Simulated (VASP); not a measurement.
Set up this calculation in VASP 6.6.1, as the native input.

```
Task                   : single point
Functional             : PBE
Potentials or basis    : VASP PAW PBE potentials, release 64 (Li_sv, Pt)
Cutoff                 : 520 eV
k mesh                 : 2 × 2 × 3
Occupations            : gaussian, width 0.1 eV
Spin                   : no spin polarisation
Dipole correction      : no
Further INCAR settings : LREAL = Auto; ALGO = Fast; EDIFF = 1e-06; NBANDS = 80
```

The structure of Li15Pt8 (a cell with a defect) lies in POSCAR:

```
Li15Pt8
1.0
    8.3959460000      0.0000005800      0.0000000000
   -4.1979735000      7.2711097100      0.0000000000
    0.0000000000      0.0000000000      5.3074380000
Li Pt
15 8
Direct
    0.3031986998      0.2001889508      0.2498015050
    0.1679988965      0.3337330888      0.7498682038
    0.3356319711      0.1638059186      0.7497873739
    0.1802746361      0.8398826505      0.2499102203
    0.3032223686      0.6025275369      0.2498755520
    0.1664840966      0.8329729773      0.7499290618
    0.3356284484      0.6712854021      0.7498838423
    0.6647597062      0.3131862543      0.2499349027
    0.9392881136      0.2193811562      0.2498531306
    0.6657841273      0.3338345467      0.7499601503
    0.8263478573      0.1629057418      0.7498523770
    0.6647776944      0.8510472075      0.2498580294
    0.8300842267      0.6647727391      0.2498195928
    0.6657794470      0.8314126529      0.7498666965
    0.8324745401      0.6659692551      0.7498118678
   -0.0037155308     -0.0115330398     -0.0014980863
   -0.0037108034     -0.0115335899      0.5011830567
   -0.0037107843      0.5072910669     -0.0014581423
   -0.0037116697      0.5072876286      0.5012216817
    0.4956429547     -0.0024436830      0.0007042946
    0.4956473244     -0.0024575736      0.4990739411
    0.5106121009      0.5050459765     -0.0005281268
    0.5106140394      0.5050357993      0.5002341996
```

These files were run (other wordings do the same):

INCAR

```
PREC     = Accurate       # precision mode
ENCUT    = 520            # plane-wave cutoff, eV
EDIFF    = 1E-6           # SCF threshold, eV
ISMEAR   = 0              # smearing method
SIGMA    = 0.1            # smearing width, eV
LREAL    = Auto         
LASPH    = True           # aspherical terms in the spheres
NELM     = 100            # most SCF steps
ALGO     = Fast           # electronic algorithm
ISIF     = 2              # what is computed and relaxed
LWAVE    = False          # write WAVECAR
LCHARG   = True           # write CHGCAR
GGA      = PE             # functional
LELF     = True           # ELF
LVHAR    = True         
NBANDS   = 80             # bands
```

KPOINTS

```
regular mesh
0
Gamma
  2 2 3
```

Potentials or basis: VASP PAW PBE potentials, release 64 (Li_sv, Pt).

Launch:

```bash
$ cat potpaw_PBE.64/Li_sv/POTCAR potpaw_PBE.64/Pt/POTCAR > POTCAR
$ mpirun -np 1 vasp_std > vasp.out
```

Results of the run:

```
Largest force          : 0.032 eV/Å
Band gap on the k mesh : none (metal or under the smearing width)
```

Caveat: the k mesh is coarse (spacing up to 0.43 Å⁻¹), so the values aren't converged.

Wall time 14 min on 1 thread of Intel(R) Xeon(R) Platinum 8488C (Sapphire Rapids), with other jobs on the host, peak memory 0.46 GiB.
